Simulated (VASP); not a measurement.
# Na2ScCuCl6 (Fm-3m) in VASP: single point with PBEsol

Aim: the single point of Na2ScCuCl6 with PBEsol.

Everything below comes from runs of VASP 6.6.1. Logs are shortened: lines on timing, memory, paths and dates and some standing lists are left out, and cuts for length are marked.

### 1 The cell of the first run

Symmetry: Fm-3m, No. 225, cubic system. Conventional cell: a = 9.969 Å, b = 9.969 Å, c = 9.969 Å, α = 90.00°, β = 90.00°, γ = 90.00°. Within 4.6 Å of Na (site symmetry -43m) lie 12 Cl at 3.52 Å and 4 Sc at 4.32 Å and 4 Cu at 4.32 Å. Sc (site symmetry m-3m) has 6 Cl at 2.49 Å within 3.3 Å. Within 3.3 Å of Cu (site symmetry m-3m) lie 6 Cl at 2.50 Å. Within 3.3 Å of Cl (site symmetry 4mm) lie 1 Sc at 2.49 Å and 1 Cu at 2.50 Å.

### 2 Single point, PBEsol

POSCAR

```
Na2ScCuCl6
1.0
    0.0000000000      4.9844690000      4.9844690000
    4.9844690000      0.0000000000      4.9844690000
    4.9844690000      4.9844690000      0.0000000000
Na Sc Cu Cl
2 1 1 6
Direct
    0.7500000000      0.7500000000      0.7500000000
    0.2500000000      0.2500000000      0.2500000000
    0.0000000000      0.0000000000      0.0000000000
    0.5000000000      0.5000000000      0.5000000000
    0.7504710000      0.2495290000      0.2495290000
    0.2495290000      0.2495290000      0.7504710000
    0.2495290000      0.7504710000      0.7504710000
    0.2495290000      0.7504710000      0.2495290000
    0.7504710000      0.2495290000      0.7504710000
    0.7504710000      0.7504710000      0.2495290000
```

INCAR.step1

```
SYSTEM = Na2ScCuCl6
PREC = Accurate ; ENCUT = 520
EDIFF = 1E-6 ; ISMEAR = 0
SIGMA = 0.01 ; LREAL = .FALSE.
LASPH = .TRUE. ; NELM = 100
ALGO = Normal ; ISIF = 2
LWAVE = .FALSE. ; LCHARG = .TRUE.
LMAXMIX = 4 ; GGA = PS
NBANDS = 50
```

KPOINTS.step1

```
regular mesh
0
G
  3 3 3
  0 0 0
```

INCAR.step2

```
SYSTEM = Na2ScCuCl6
PREC = Accurate ; ENCUT = 520
EDIFF = 1E-6 ; ISMEAR = -5
SIGMA = 0.01 ; LREAL = .FALSE.
LASPH = .TRUE. ; NELM = 100
ALGO = Normal ; ISIF = 2
LWAVE = .FALSE. ; LCHARG = .FALSE.
LMAXMIX = 4 ; GGA = PS
LORBIT = 10 ; NEDOS = 2001
ICHARG = 11
```

KPOINTS.step2

```
regular mesh
0
G
  5 5 5
  0 0 0
```

Potentials or basis: VASP PAW PBE potentials, release 64 (Na_pv, Sc_sv, Cu, Cl).

On the command line:

```
cat potpaw_PBE.64/Na_pv/POTCAR potpaw_PBE.64/Sc_sv/POTCAR potpaw_PBE.64/Cu/POTCAR potpaw_PBE.64/Cl/POTCAR > POTCAR
cp INCAR.step1 INCAR
cp KPOINTS.step1 KPOINTS
mpirun -np 1 vasp_std > vasp.out
cp INCAR.step2 INCAR
cp KPOINTS.step2 KPOINTS
mpirun -np 1 vasp_std > vasp.out
```

OUTCAR:

```text
SYSTEM = Na2ScCuCl6
   PREC = Accurate
   ENCUT = 520
   EDIFF = 1E-6
   ISMEAR = -5
   LREAL = .FALSE.
   LASPH = .TRUE.
   NELM = 100
   ISIF = 2
   GGA = PS
   LORBIT = 10
   ICHARG = 11

 ion  position               nearest neighbor table
   1  0.750  0.750  0.750-
   2  0.250  0.250  0.250-
   3  0.000  0.000  0.000-   5 2.49   6 2.49   7 2.49   8 2.49   9 2.49  10 2.49
   4  0.500  0.500  0.500-   5 2.50   6 2.50   7 2.50   8 2.50   9 2.50  10 2.50
   5  0.750  0.250  0.250-   3 2.49   4 2.50
   6  0.250  0.250  0.750-   3 2.49   4 2.50
   7  0.250  0.750  0.750-   3 2.49   4 2.50
   8  0.250  0.750  0.250-   3 2.49   4 2.50
   9  0.750  0.250  0.750-   3 2.49   4 2.50
  10  0.750  0.750  0.250-   3 2.49   4 2.50

  LATTYP: Found a face centered cubic cell.
 ALAT       =     9.9689380000

  Lattice vectors:

 A1 = (   0.0000000000,   4.9844690000,   4.9844690000)
 A2 = (   4.9844690000,   0.0000000000,   4.9844690000)
 A3 = (   4.9844690000,   4.9844690000,   0.0000000000)

Analysis of symmetry for initial positions (statically):
=====================================================================
 Subroutine PRICEL returns:
 Original cell was already a primitive cell.

 Routine SETGRP: Setting up the symmetry group for a
 face centered cubic supercell.

 Subroutine GETGRP returns: Found 48 space group operations
 (whereof 48 operations were pure point group operations)
 out of a pool of 48 trial point group operations.

The static configuration has the point symmetry O_h .

Analysis of symmetry for dynamics (positions and initial velocities):
=====================================================================
 Subroutine PRICEL returns:
 Original cell was already a primitive cell.

 Routine SETGRP: Setting up the symmetry group for a
 face centered cubic supercell.

 Subroutine GETGRP returns: Found 48 space group operations
 (whereof 48 operations were pure point group operations)
 out of a pool of 48 trial point group operations.

The dynamic configuration has the point symmetry O_h .

 Subroutine INISYM returns: Found 48 space group operations
 (whereof 48 operations are pure point group operations),
 and found     1 'primitive' translations

----------------------------------------------------------------------------------------

                                     Primitive cell

  volume of cell :     247.6776

  direct lattice vectors                    reciprocal lattice vectors
     0.000000000  4.984469000  4.984469000    -0.100311588  0.100311588  0.100311588
     4.984469000  0.000000000  4.984469000     0.100311588 -0.100311588  0.100311588
     4.984469000  4.984469000  0.000000000     0.100311588  0.100311588 -0.100311588

  length of vectors
     7.049103661  7.049103661  7.049103661     0.173744767  0.173744767  0.173744767

  position of ions in fractional coordinates (direct lattice)
     0.750000000  0.750000000  0.750000000
     0.250000000  0.250000000  0.250000000
     0.000000000  0.000000000  0.000000000
     0.500000000  0.500000000  0.500000000
     0.750471000  0.249529000  0.249529000
     0.249529000  0.249529000  0.750471000
     0.249529000  0.750471000  0.750471000
     0.249529000  0.750471000  0.249529000
     0.750471000  0.249529000  0.750471000
     0.750471000  0.750471000  0.249529000

  ion indices of the primitive-cell ions
   primitive index   ion index
                 1           1
                 2           2
                 3           3
                 4           4
                 5           5
                 6           6
                 7           7
                 8           8
                 9           9
                10          10

----------------------------------------------------------------------------------------

 KPOINTS: regular mesh

Automatic generation of k-mesh.
 Grid dimensions read from file:
 generate k-points for:    5    5    5

 Generating k-lattice:

  Cartesian coordinates                     Fractional coordinates (reciprocal lattice)
    -0.020062318  0.020062318  0.020062318     0.200000000  0.000000000  0.000000000
     0.020062318 -0.020062318  0.020062318     0.000000000  0.200000000  0.000000000
     0.020062318  0.020062318 -0.020062318     0.000000000  0.000000000  0.200000000

  Length of vectors
     0.034748953  0.034748953  0.034748953

  Shift w.r.t. Gamma in fractional coordinates (k-lattice)
     0.000000000  0.000000000  0.000000000

 TETIRR: Found     24 inequivalent tetrahedra from      750

 Subroutine IBZKPT returns following result:
 ===========================================

 Found     10 irreducible k-points:

 Following reciprocal coordinates:
            Coordinates               Weight
  0.000000  0.000000  0.000000      1.000000
  0.200000  0.000000  0.000000      8.000000
  0.400000  0.000000  0.000000      8.000000
  0.200000  0.200000  0.000000      6.000000
  0.400000  0.200000  0.000000     24.000000
 -0.400000  0.200000  0.000000     24.000000
 -0.200000  0.200000  0.000000     12.000000
  0.400000  0.400000  0.000000      6.000000
 -0.400000  0.400000  0.000000     12.000000
 -0.400000  0.400000  0.200000     24.000000
   k-points           NKPTS =     10   k-points in BZ     NKDIM =     10   number of bands    NBANDS=     46
   number of dos      NEDOS =   2001   number of ions     NIONS =     10
   total plane-waves  NPLWV = 157464
   dimension x,y,z NGX =    54 NGY =   54 NGZ =   54
   dimension x,y,z NGXF=   108 NGYF=  108 NGZF=  108
   ions per type =               2   1   1   6
   NGX,Y,Z   is equivalent  to a cutoff of  12.74, 12.74, 12.74 a.u.
   NGXF,Y,Z  is equivalent  to a cutoff of  25.47, 25.47, 25.47 a.u.
 SYSTEM =  Na2ScCuCl6
   PREC   = accura    normal or accurate (medium, high low for compatibility)
   ISTART =      0    job   : 0-new  1-cont  2-samecut
   ICHARG =     11    charge: 1-file 2-atom 10-const
   ISPIN  =      1    spin polarized calculation?
   LNONCOLLINEAR =      F non collinear calculations
   LSORBIT =      F    spin-orbit coupling
   LASPH  =      T    aspherical Exc in radial PAW
   ENCUT  =  520.0 eV  38.22 Ry    6.18 a.u.  13.11 13.11 13.11*2*pi/ulx,y,z
   NELM   =    100;   NELMIN=  2; NELMDL=  0     # of ELM steps
   EDIFF  = 0.1E-05   stopping-criterion for ELM
   LREAL  =      F    real-space projection
   EDIFFG = 0.1E-04   stopping-criterion for IOM
   NSW    =      0    number of steps for IOM
   IBRION =     -1    ionic relax: 0-MD 1-quasi-New 2-CG
   NFREE  =      0    steps in history (QN), initial steepest desc. (CG)
   ISIF   =      2    stress and relaxation
   ISYM   =      2    0-nonsym 1-usesym 2-fastsym
   POTIM  = 0.5000    time-step for ionic-motion
   TEBEG  =    0.0;   TEEND  =   0.0 temperature during run
   PSTRESS=    0.0 pullay stress
   NELECT =      78.0000    total number of electrons
   NUPDOWN=      -1.0000    fix difference up-down
   EMIN   =  10.00;   EMAX   =-10.00  energy-range for DOS
   EFERMI =   0.00;   METHOD = LEGACY
   ISMEAR =    -5;   SIGMA  =   0.01  broadening in eV -4-tet -1-fermi 0-gaus
   EFERMI_NEDOS =   21; number of points for ismear=-14 and -15
   IALGO  =     38    algorithm
   IMIX   =      4    mixing-type and parameters
     AMIX     =   0.40;   BMIX     =  1.00
     AMIX_MAG =   1.60;   BMIX_MAG =  1.00
  volume/ion in A,a.u.               =      24.77       167.14
  Fermi-wavevector in a.u.,A,eV,Ry     =   1.113809  2.104794 16.878992  1.240571
  Thomas-Fermi vector in A             =   2.250398
   LORBIT       =     10    0 simple, 1 ext, 2 COOP (PROOUT), +10 PAW based schemes
   GGA     = PS    functional components
   LHFCALC =     F    Hartree Fock is set to
   AEXX    =    0.0000 exact exchange contribution
   IVDW    =     0    specifies the selected vdW correction
   LEPSILON=     F    determine dielectric tensor
   LRPA    =     F    only Hartree local field effects (RPA)
 non-spin polarized calculation
 Fermi weights with tetrahedron method with Bloechl corrections
  energy-cutoff  :      520.00
  volume of cell :      247.68
 maximum number of plane-waves:      6696
 NGX is ok and might be reduce to    54

 number of electron      78.0000017 magnetization

 Free energy of the ion-electron system (eV)
  ---------------------------------------------------
  ext. energy  EPLUGINS =         0.00000000
  ---------------------------------------------------
  free energy    TOTEN  =       -40.91747009 eV

  energy without entropy =      -40.91747009  energy(sigma->0) =      -40.91747009

 E-fermi :   1.9718     XC(G=0):  -8.3384

 val. band max:        1.9679021263   @ k =   0.4000   0.0000   0.0000
 cond. band min:       3.8288363265   @ k =   0.4000   0.0000   0.0000
 fundamental gap:      1.8609342002
 Fermi energy:         1.9717907028

 k-point     1 :       0.0000    0.0000    0.0000
  band No.  band energies     occupation
      1     -47.9610      2.00000
      2     -26.6866      2.00000
      3     -26.6866      2.00000
      4     -26.6866      2.00000
      5     -22.4920      2.00000
      6     -22.4920      2.00000
[... 38 lines left out ...]
     45       5.0774      0.00000
     46       5.9322      0.00000

 k-point     2 :       0.2000    0.0000    0.0000
  band No.  band energies     occupation
      1     -47.9610      2.00000
      2     -26.6866      2.00000
      3     -26.6866      2.00000
      4     -26.6866      2.00000
      5     -22.4920      2.00000
      6     -22.4920      2.00000
[... 38 lines left out ...]
     45       5.4899      0.00000
     46       5.6582      0.00000

 k-point     3 :       0.4000    0.0000    0.0000
  band No.  band energies     occupation
      1     -47.9610      2.00000
      2     -26.6867      2.00000
      3     -26.6866      2.00000
      4     -26.6866      2.00000
      5     -22.4919      2.00000
      6     -22.4919      2.00000
[... 38 lines left out ...]
     45       5.3350      0.00000
     46       5.7405      0.00000

 k-point     4 :       0.2000    0.2000    0.0000
  band No.  band energies     occupation
      1     -47.9610      2.00000
      2     -26.6867      2.00000
      3     -26.6866      2.00000
      4     -26.6866      2.00000
      5     -22.4920      2.00000
      6     -22.4920      2.00000
[... 234 lines left out ...]
     45       5.9334      0.00000
     46       6.1652      0.00000

 k-point     9 :      -0.4000    0.4000    0.0000
  band No.  band energies     occupation
      1     -47.9610      2.00000
      2     -26.6867      2.00000
      3     -26.6867      2.00000
      4     -26.6866      2.00000
      5     -22.4922      2.00000
      6     -22.4921      2.00000
[... 38 lines left out ...]
     45       6.0962      0.00000
     46       6.2858      0.00000

 k-point    10 :      -0.4000    0.4000    0.2000
  band No.  band energies     occupation
      1     -47.9610      2.00000
      2     -26.6867      2.00000
      3     -26.6867      2.00000
      4     -26.6866      2.00000
      5     -22.4922      2.00000
      6     -22.4921      2.00000
[... 38 lines left out ...]
     45       5.8646      0.00000
     46       6.1685      0.00000

------------------------ aborting loop because EDIFF is reached ----------------------------------------

  FORCE on cell =-STRESS in cart. coord.  units (eV):
  Direction    XX          YY          ZZ          XY          YZ          ZX
  --------------------------------------------------------------------------------------
  -------------------------------------------------------------------------------------
  Total       -2.9880168     -2.9880168     -2.9880168      0.0000000      0.0000000     -0.0000000
  in kB      -19.3288905    -19.3288905    -19.3288905      0.0000000      0.0000000     -0.0000000
  external PRESSURE =     -19.3288905 kB  Pullay stress =       0.0000000 kB

 VOLUME and BASIS-vectors are now :
 -----------------------------------------------------------------------------
  energy-cutoff  :      520.00
  volume of cell :      247.68
      direct lattice vectors                 reciprocal lattice vectors
     0.000000000  4.984469000  4.984469000    -0.100311588  0.100311588  0.100311588
     4.984469000  0.000000000  4.984469000     0.100311588 -0.100311588  0.100311588
     4.984469000  4.984469000  0.000000000     0.100311588  0.100311588 -0.100311588

 POSITION                                       TOTAL-FORCE (eV/Angst)
 -----------------------------------------------------------------------------------
      7.47670      7.47670      7.47670         0.000000     -0.000000     -0.000000
      2.49223      2.49223      2.49223         0.000000     -0.000000     -0.000000
      0.00000      0.00000      0.00000         0.000000     -0.000000     -0.000000
      4.98447      4.98447      4.98447         0.000000     -0.000000     -0.000000
      2.48754      4.98447      4.98447         0.021446     -0.000000     -0.000000
      4.98447      4.98447      2.48754         0.000000     -0.000000      0.021446
      7.48140      4.98447      4.98447        -0.021446     -0.000000     -0.000000
      4.98447      2.48754      4.98447         0.000000      0.021446     -0.000000
      4.98447      7.48140      4.98447         0.000000     -0.021446     -0.000000
      4.98447      4.98447      7.48140         0.000000     -0.000000     -0.021446
 -----------------------------------------------------------------------------------
    total drift:                                0.000000      0.000000      0.000000

  FREE ENERGIE OF THE ION-ELECTRON SYSTEM (eV)
  ---------------------------------------------------
  free  energy   TOTEN  =       -40.9174700874 eV

  energy  without entropy=      -40.9174700874  energy(sigma->0) =      -40.91747009

 total charge

# of ion       s       p       d       tot
------------------------------------------
    1        0.012   5.955   0.000   5.967
    2        0.012   5.955   0.000   5.967
    3        2.189   6.179   0.966   9.334
    4        0.225   0.200   9.394   9.819
    5        1.586   3.519   0.000   5.104
    6        1.586   3.519   0.000   5.104
    7        1.586   3.519   0.000   5.104
    8        1.586   3.519   0.000   5.104
    9        1.586   3.519   0.000   5.104
   10        1.586   3.519   0.000   5.104
--------------------------------------------------
tot         11.952  39.401  10.360  61.713
```

It took 3.9 min on 1 thread of Oxide Virtual Turin-like, shared host; peak memory 0.39 GiB.

Results:

```
Valence electrons inside the program's atomic spheres : Na 5.97; Sc 9.33; Cu 9.82; Cl 5.10
```

Levels at points of the mesh, in eV from the valence-band top:
```tsv
k point	band 35	band 36	band 37	band 38	band 39	band 40	band 41	band 42	band 43	band 44
(0.00, 0.00, 0.00)	-0.79	-0.79	-0.79	-0.27	-0.27	1.90	1.90	1.90	2.08	3.01
```

Caveat: the PAW data sets were made with another functional, which shifts forces and pressure a little.
